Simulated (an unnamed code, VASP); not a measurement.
# Cross-check of LiBr between VASP and the unnamed code

Aim: how closely do two programs agree when they are given the same cell, functional and k mesh? The cell is taken from a series of runs on this material, whose earlier steps may have relaxed, scaled, displaced or heated it; both programs get it as it stands.

Program: the unnamed code. Level of theory: plane waves, with VASP 6.6.1 beside it; LDA and PBEsol. Results are calculated unless marked as measured.

## Step 1: Starting point

It takes space group Fm-3m (No. 225, cubic). Conventional cell: a = 5.311 Å, b = 5.311 Å, c = 5.311 Å, α = 90.00°, β = 90.00°, γ = 90.00°. Nearest to Li lie 6 Br at 2.66 Å. Nearest to Br lie 6 Li at 2.66 Å. Farther neighbours and most contacts between anions are not listed.

## Step 2: VASP: dielectric response, LDA

The response to a field tests empty states and converges slowly with the mesh.

Lines of VASP's logs that name or quote its potential files are left out.

Input file INCAR:

```
SYSTEM = LiBr
PREC = Accurate
ENCUT = 650
EDIFF = 1E-08
NELM = 120
ISMEAR = 0
SIGMA = 0.01
LREAL = .FALSE.
ALGO = Normal
GGA = CA
NBANDS = 11
LORBIT = 11
LWAVE = .FALSE.
LCHARG = .FALSE.
ISIF = 2
LEPSILON = .TRUE.
LASPH = .TRUE.
GGA_COMPAT = .FALSE.
EFERMI = MIDGAP
KPAR = 2
```

Input file POSCAR:

```
LiBr
1.0
    0.0000000000      2.6555918724      2.6555918724
    2.6555918724      0.0000000000      2.6555918724
    2.6555918724      2.6555918724      0.0000000000
Li Br
1 1
Direct
    0.0000000000      0.0000000000      0.0000000000
    0.5000000000      0.5000000000      0.5000000000
```

Input file KPOINTS:

```
Automatic mesh
0
Gamma
6 6 6
0 0 0
```

The projector-augmented-wave data sets are Li_sv and Br (LDA family, release 64).

Launch:

```sh
mpirun -np 2 vasp_std
```

Numbers of over 12 decimals in the logs are rounded to 6 here.

What it wrote:

```text
[banner, memory and clock lines left out]
running    2 mpi-ranks, on    1 nodes
 distrk:  each k-point on    1 cores,    2 groups
 distr:  one band on    1 cores,    1 groups

 POSCAR found type information on POSCAR LiBr
 POSCAR found :  2 types and       2 ions
 LDA part: xc-table for (Slater(with rela. corr.)+CA(PZ))
 , standard interpolation
 POSCAR, INCAR and KPOINTS ok, starting setup
 FFT: planning ... GRIDC
 FFT: planning ... GRID_SOFT
 FFT: planning ... GRID
 WAVECAR not read
 entering main loop
       N       E                     dE             d eps       ncg     rms          rms(c)
DAV:   1     0.442962108007E+02    0.44296E+02   -0.46049E+03   352   0.978E+02
DAV:   2    -0.485757984486E+01   -0.49154E+02   -0.47994E+02   468   0.156E+02
DAV:   3    -0.735351813074E+01   -0.24959E+01   -0.24903E+01   443   0.369E+01
DAV:   4    -0.740950198716E+01   -0.55984E-01   -0.55860E-01   488   0.550E+00
DAV:   5    -0.741045770032E+01   -0.95571E-03   -0.95569E-03   440   0.653E-01    0.212E+00
DAV:   6    -0.737833448676E+01    0.32123E-01   -0.42604E-02   459   0.972E-01    0.131E+00
DAV:   7    -0.737277277660E+01    0.55617E-02   -0.22805E-02   503   0.782E-01    0.407E-01
DAV:   8    -0.737270959645E+01    0.63180E-04   -0.17983E-03   421   0.275E-01    0.495E-02
DAV:   9    -0.737270587938E+01    0.37171E-05   -0.51159E-05   462   0.503E-02    0.159E-02
DAV:  10    -0.737270955480E+01   -0.36754E-05   -0.36893E-06   433   0.142E-02    0.432E-03
DAV:  11    -0.737270953841E+01    0.16390E-07   -0.83510E-07   437   0.586E-03    0.349E-03
DAV:  12    -0.737270950535E+01    0.33055E-07   -0.82449E-08   412   0.189E-03    0.101E-03
DAV:  13    -0.737270950192E+01    0.34299E-08   -0.14667E-08   251   0.732E-04
   1 F= -.73727095E+01 E0= -.73727095E+01  d E =0.000000E+00
 Linear response reoptimize wavefunctions to high precision
DAV:   1    -0.737270950186E+01    0.64006E-10   -0.89934E-10   274   0.229E-04
 Linear response G [H, r] |phi>, progress :
  Direction:   1
       N       E                     dE             d eps       ncg     rms
RMM:   1    -0.312751108240E+02   -0.31275E+02    0.42666E+02   525   0.201E+02
RMM:   2    -0.399062609015E+02   -0.86312E+01   -0.15365E+01   715   0.250E+01
RMM:   3    -0.401546273788E+02   -0.24837E+00   -0.10515E+00   792   0.641E+00
RMM:   4    -0.401866541727E+02   -0.32027E-01   -0.13430E-01   824   0.237E+00
RMM:   5    -0.401905363050E+02   -0.38821E-02   -0.13014E-02   832   0.542E-01
RMM:   6    -0.401908162254E+02   -0.27992E-03   -0.17165E-03   851   0.180E-01
RMM:   7    -0.401909015292E+02   -0.85304E-04   -0.33884E-04   850   0.633E-02
RMM:   8    -0.401908948054E+02    0.67238E-05    0.14692E-03   839   0.268E-02
RMM:   9    -0.401908927293E+02    0.20761E-05    0.13778E-04   827   0.121E-02
RMM:  10    -0.401908929669E+02   -0.23762E-06    0.36592E-05   816   0.716E-03
RMM:  11    -0.401908930359E+02   -0.68953E-07   -0.13893E-04   778   0.512E-03
RMM:  12    -0.401908932528E+02   -0.21698E-06    0.35310E-04   753   0.441E-03
RMM:  13    -0.401908929410E+02    0.31190E-06    0.77723E-06   682   0.402E-03
RMM:  14    -0.401908933886E+02   -0.44767E-06    0.34175E-04   666   0.388E-03
RMM:  15    -0.401908931409E+02    0.24774E-06    0.45347E-04   646   0.376E-03
RMM:  16    -0.401908933497E+02   -0.20886E-06    0.45554E-04   635   0.368E-03
 Linear response G [H, r] |phi>, progress :
  Direction:   2
       N       E                     dE             d eps       ncg     rms
RMM:   1    -0.329116155363E+02   -0.32912E+02    0.22139E+02   535   0.165E+02
RMM:   2    -0.420405229286E+02   -0.91289E+01   -0.12576E+01   706   0.237E+01
RMM:   3    -0.422511868856E+02   -0.21066E+00   -0.85112E-01   788   0.603E+00
RMM:   4    -0.422815222322E+02   -0.30335E-01   -0.10282E-01   831   0.221E+00
RMM:   5    -0.422853128510E+02   -0.37906E-02   -0.63059E-03   840   0.468E-01
RMM:   6    -0.422855862139E+02   -0.27336E-03   -0.10270E-03   849   0.157E-01
RMM:   7    -0.422856789531E+02   -0.92739E-04   -0.13670E-03   848   0.542E-02
RMM:   8    -0.422856350133E+02    0.43940E-04    0.12108E-03   828   0.233E-02
RMM:   9    -0.422856436993E+02   -0.86859E-05   -0.12353E-04   826   0.115E-02
RMM:  10    -0.422856440652E+02   -0.36591E-06    0.42549E-04   819   0.703E-03
RMM:  11    -0.422856443707E+02   -0.30553E-06    0.19276E-04   806   0.540E-03
RMM:  12    -0.422856442463E+02    0.12444E-06    0.44751E-04   750   0.471E-03
RMM:  13    -0.422856441308E+02    0.11541E-06    0.20396E-04   677   0.440E-03
RMM:  14    -0.422856439690E+02    0.16189E-06    0.17995E-04   655   0.428E-03
RMM:  15    -0.422856440159E+02   -0.46940E-07   -0.29993E-04   639   0.409E-03
RMM:  16    -0.422856438064E+02    0.20948E-06   -0.33951E-04   617   0.402E-03
 Linear response G [H, r] |phi>, progress :
  Direction:   3
       N       E                     dE             d eps       ncg     rms
RMM:   1    -0.286721786074E+02   -0.28672E+02    0.55926E+02   515   0.212E+02
[...]
RMM:   4    -0.391823547977E+00   -0.46081E-03   -0.10053E-03   833   0.110E-01
RMM:   5    -0.391869153996E+00   -0.45606E-04   -0.15084E-04   824   0.357E-02
RMM:   6    -0.391875412220E+00   -0.62582E-05   -0.24470E-05   808   0.125E-02
RMM:   7    -0.391876205778E+00   -0.79356E-06   -0.11670E-04   809   0.463E-03
[...]
RMM:   4    -0.301453647584E+00   -0.76443E-02   -0.22242E-02  1323   0.699E-01    0.132E-01
RMM:   5    -0.308211110982E+00   -0.67575E-02   -0.29006E-03  1388   0.262E-01    0.202E-02
RMM:   6    -0.308603904625E+00   -0.39279E-03   -0.14061E-03  1482   0.115E-01    0.862E-03
RMM:   7    -0.308843372502E+00   -0.23947E-03   -0.14214E-03  1445   0.636E-02    0.332E-03
RMM:   8    -0.308872103518E+00   -0.28731E-04   -0.74813E-04  1500   0.389E-02    0.159E-03
RMM:   9    -0.308864403538E+00    0.77000E-05    0.82137E-04  1505   0.235E-02    0.108E-03
RMM:  10    -0.308810016861E+00    0.54387E-04    0.14507E-03  1509   0.128E-02    0.427E-03
RMM:  11    -0.308844072905E+00   -0.34056E-04    0.72630E-04  1443   0.611E-03    0.559E-03
RMM:  12    -0.308834744730E+00    0.93282E-05    0.19986E-04  1529   0.232E-03    0.772E-03
RMM:  13    -0.308841038689E+00   -0.62940E-05    0.48485E-05  1444   0.103E-03    0.670E-03
RMM:  14    -0.308848519111E+00   -0.74804E-05    0.11191E-05  1377   0.607E-04    0.452E-03
RMM:  15    -0.308856441612E+00   -0.79225E-05   -0.43332E-06  1378   0.601E-04    0.137E-03
RMM:  16    -0.308856557507E+00   -0.11590E-06   -0.24177E-06  1389   0.490E-04    0.245E-04
RMM:  17    -0.308854121067E+00    0.24364E-05   -0.41167E-07  1365   0.235E-04    0.136E-05
RMM:  18    -0.308853211841E+00    0.90923E-06   -0.43658E-08   976   0.156E-04    0.215E-04
RMM:  19    -0.308853576323E+00   -0.36448E-06   -0.99694E-07   774   0.141E-04    0.864E-05
RMM:  20    -0.308853861337E+00   -0.28501E-06   -0.37788E-07   736   0.138E-04    0.198E-05
RMM:  21    -0.308853914970E+00   -0.53633E-07   -0.57464E-08   652   0.136E-04    0.523E-06
 change of polarisation eV/A/(eV/A) component  1 :     0.564     0.198     0.055
 dielectric tensor                  component  1 :     3.725     0.955     0.267
 Linear response to external field, progress :
  Direction:   2
       N       E                     dE             d eps       ncg     rms          rms(c)
RMM:   1    -0.304172245098E+00   -0.30417E+00   -0.89646E-01  1431   0.318E+00
RMM:   2    -0.319870080741E+00   -0.15698E-01   -0.37115E-02  1368   0.892E-01    0.123E+00
RMM:   3    -0.293824247340E+00    0.26046E-01   -0.32728E-02  1323   0.870E-01    0.627E-01
RMM:   4    -0.301442341293E+00   -0.76181E-02   -0.21992E-02  1340   0.697E-01    0.132E-01
RMM:   5    -0.308219093988E+00   -0.67768E-02   -0.29009E-03  1405   0.263E-01    0.202E-02
RMM:   6    -0.308605164592E+00   -0.38607E-03   -0.13682E-03  1496   0.116E-01    0.809E-03
RMM:   7    -0.308846396493E+00   -0.24123E-03   -0.13996E-03  1456   0.635E-02    0.328E-03
RMM:   8    -0.308864447547E+00   -0.18051E-04   -0.75756E-04  1519   0.385E-02    0.154E-03
RMM:   9    -0.308859962566E+00    0.44850E-05    0.58854E-04  1520   0.230E-02    0.956E-04
RMM:  10    -0.308806772279E+00    0.53190E-04    0.12170E-03  1499   0.131E-02    0.393E-03
RMM:  11    -0.308842437236E+00   -0.35665E-04    0.69757E-04  1455   0.656E-03    0.542E-03
RMM:  12    -0.308834207578E+00    0.82297E-05    0.21598E-04  1537   0.249E-03    0.734E-03
RMM:  13    -0.308838768464E+00   -0.45609E-05    0.45354E-05  1484   0.103E-03    0.653E-03
RMM:  14    -0.308845788490E+00   -0.70200E-05    0.91019E-06  1402   0.614E-04    0.418E-03
RMM:  15    -0.308851912717E+00   -0.61242E-05   -0.24551E-06  1400   0.508E-04    0.189E-03
RMM:  16    -0.308853623926E+00   -0.17112E-05   -0.23814E-06  1392   0.440E-04    0.274E-04
RMM:  17    -0.308851627552E+00    0.19964E-05   -0.26420E-06  1413   0.273E-04    0.107E-04
RMM:  18    -0.308850918508E+00    0.70904E-06   -0.20716E-06  1061   0.162E-04    0.214E-04
RMM:  19    -0.308851162965E+00   -0.24446E-06   -0.18759E-06   780   0.144E-04    0.155E-04
RMM:  20    -0.308851673517E+00   -0.51055E-06   -0.16231E-06   793   0.145E-04    0.216E-05
RMM:  21    -0.308851728377E+00   -0.54861E-07   -0.15262E-06   684   0.141E-04    0.876E-06
 change of polarisation eV/A/(eV/A) component  2 :     0.177     0.564    -0.053
 dielectric tensor                  component  2 :     0.853     3.725    -0.255
 Linear response to external field, progress :
  Direction:   3
       N       E                     dE             d eps       ncg     rms          rms(c)
RMM:   1    -0.304172856121E+00   -0.30417E+00   -0.89646E-01  1433   0.318E+00
RMM:   2    -0.319867908194E+00   -0.15695E-01   -0.37117E-02  1369   0.892E-01    0.123E+00
RMM:   3    -0.293814772152E+00    0.26053E-01   -0.32684E-02  1318   0.870E-01    0.627E-01
RMM:   4    -0.301443190469E+00   -0.76284E-02   -0.22038E-02  1337   0.698E-01    0.132E-01
RMM:   5    -0.308217084272E+00   -0.67739E-02   -0.28963E-03  1403   0.263E-01    0.202E-02
RMM:   6    -0.308604485601E+00   -0.38740E-03   -0.13651E-03  1493   0.116E-01    0.826E-03
RMM:   7    -0.308853233250E+00   -0.24875E-03   -0.11497E-03  1457   0.636E-02    0.333E-03
RMM:   8    -0.308870761653E+00   -0.17528E-04   -0.73887E-04  1521   0.386E-02    0.156E-03
RMM:   9    -0.308854596091E+00    0.16166E-04    0.86181E-04  1519   0.233E-02    0.921E-04
RMM:  10    -0.308810585651E+00    0.44010E-04    0.12885E-03  1508   0.130E-02    0.417E-03
RMM:  11    -0.308840856257E+00   -0.30271E-04    0.71878E-04  1462   0.638E-03    0.548E-03
RMM:  12    -0.308835100339E+00    0.57559E-05    0.25229E-04  1540   0.248E-03    0.762E-03
RMM:  13    -0.308838526729E+00   -0.34264E-05    0.60094E-05  1468   0.103E-03    0.716E-03
RMM:  14    -0.308842245882E+00   -0.37192E-05    0.13370E-05  1399   0.543E-04    0.603E-03
RMM:  15    -0.308851633488E+00   -0.93876E-05    0.43569E-07  1378   0.528E-04    0.313E-03
RMM:  16    -0.308855764524E+00   -0.41310E-05   -0.36845E-07  1371   0.520E-04    0.711E-04
RMM:  17    -0.308854067746E+00    0.16968E-05   -0.24842E-07  1399   0.354E-04    0.154E-04
RMM:  18    -0.308851584523E+00    0.24832E-05    0.15249E-07  1301   0.217E-04    0.427E-04
RMM:  19    -0.308851771847E+00   -0.18732E-06    0.53070E-07   876   0.166E-04    0.373E-04
RMM:  20    -0.308852691963E+00   -0.92012E-06    0.10180E-06   921   0.171E-04    0.125E-04
RMM:  21    -0.308852994947E+00   -0.30298E-06    0.10317E-06   802   0.161E-04    0.310E-05
RMM:  22    -0.308853060558E+00   -0.65610E-07    0.12351E-06   644   0.156E-04    0.122E-05
RMM:  23    -0.308853113902E+00   -0.53344E-07    0.12716E-06   604   0.155E-04    0.169E-06
 change of polarisation eV/A/(eV/A) component  3 :     0.025     0.080     0.564
 dielectric tensor                  component  3 :     0.122     0.389     3.725
 Born effective charges drift removed
```

From OUTCAR (step 2):

```text
ion  position               nearest neighbor table
   1  0.000  0.000  0.000-   2 2.66   2 2.66   2 2.66   2 2.66   2 2.66   2 2.66
   2  0.500  0.500  0.500-   1 2.66   1 2.66   1 2.66   1 2.66   1 2.66   1 2.66

  LATTYP: Found a face centered cubic cell.
 ALAT       =     5.3111837448

 Subroutine GETGRP returns: Found 48 space group operations
 (whereof 48 operations were pure point group operations)

The static configuration has the point symmetry O_h .

 Found     16 irreducible k-points:

   k-points           NKPTS =     16   k-points in BZ     NKDIM =     16   number of bands    NBANDS=     11

   dimension x,y,z NGX =    32 NGY =   32 NGZ =   32
   dimension x,y,z NGXF=    64 NGYF=   64 NGZF=   64

   ENCUT  =  650.0 eV  47.77 Ry    6.91 a.u.   7.81  7.81  7.81*2*pi/ulx,y,z

   NELECT =      10.0000    total number of electrons

 k-points in reciprocal lattice and weights: Automatic mesh
   0.00000000  0.00000000  0.00000000       0.005
   0.16666667  0.00000000  0.00000000       0.037
   0.33333333  0.00000000  0.00000000       0.037
   0.50000000  0.00000000  0.00000000       0.019
   0.16666667  0.16666667  0.00000000       0.028
   0.33333333  0.16666667  0.00000000       0.111
   0.50000000  0.16666667  0.00000000       0.111
  -0.33333333  0.16666667  0.00000000       0.111
  -0.16666667  0.16666667  0.00000000       0.056
[...]
-0.33333333  0.33333333  0.16666667       0.111
  -0.33333333  0.50000000  0.16666667       0.056

 average (electrostatic) potential at core
       1 -64.9725       2 -68.7309

  Total       -0.0150014     -0.0150014     -0.0150014     -0.0000000     -0.0000000     -0.0000000
  in kB       -0.6416938     -0.6416938     -0.6416938     -0.0000000     -0.0000000     -0.0000000
  external PRESSURE =      -0.6416938 kB  Pullay stress =       0.0000000 kB

  energy-cutoff  :      650.00
  volume of cell :       37.46
      direct lattice vectors                 reciprocal lattice vectors
     0.000000000  2.655591872  2.655591872    -0.188281944  0.188281944  0.188281944
     2.655591872  0.000000000  2.655591872     0.188281944 -0.188281944  0.188281944
     2.655591872  2.655591872  0.000000000     0.188281944  0.188281944 -0.188281944

 POSITION                                       TOTAL-FORCE (eV/Angst)
 -----------------------------------------------------------------------------------
      0.00000      0.00000      0.00000         0.000000      0.000000      0.000000
      2.65559      2.65559      2.65559        -0.000000     -0.000000     -0.000000
 -----------------------------------------------------------------------------------
    total drift:                                0.000000     -0.000000      0.000000

 MACROSCOPIC STATIC DIELECTRIC TENSOR (including local field effects in DFT)
 ------------------------------------------------------
           3.725255     0.000000    -0.000000
          -0.000000     3.725255    -0.000000
           0.000000     0.000000     3.725255
 ------------------------------------------------------

 PIEZOELECTRIC TENSOR (including local field effects)  for field in x, y, z        (C/m^2)
          XX          YY          ZZ          XY          YZ          ZX
  --------------------------------------------------------------------------------
  x     0.00000     0.00000     0.00000     0.00000     0.00000     0.00000
  y     0.00000     0.00000     0.00000     0.00000     0.00000     0.00000
  z     0.00000     0.00000     0.00000     0.00000     0.00000     0.00000

 BORN EFFECTIVE CHARGES (including local field effects) (in |e|, cummulative output)
 ---------------------------------------------------------------------------------
 ion    1
    1     1.22091     0.00000     0.00000
    2    -0.00000     1.22091     0.00000
    3     0.00000     0.00000     1.22091
 ion    2
    1    -1.22091    -0.00000     0.00000
    2     0.00000    -1.22091     0.00000
    3     0.00000     0.00000    -1.22091
```

(Continued in part 2 of 3.)

[Lines on the potential files, build, host, timing and source positions are cut from VASP's logs without a mark.]

[Logs are printed without paths, hosts, clocks, repeated set-up lines and the standing remarks that a program may print on its own settings, such as how far it seeks lower states.]

[Hosts, paths, dates, database ids (printed as entryN), source tags and the programs' standing remarks are cut or masked in the printed files.]

[VASP runs that did not converge can be left out without a line of their own.]
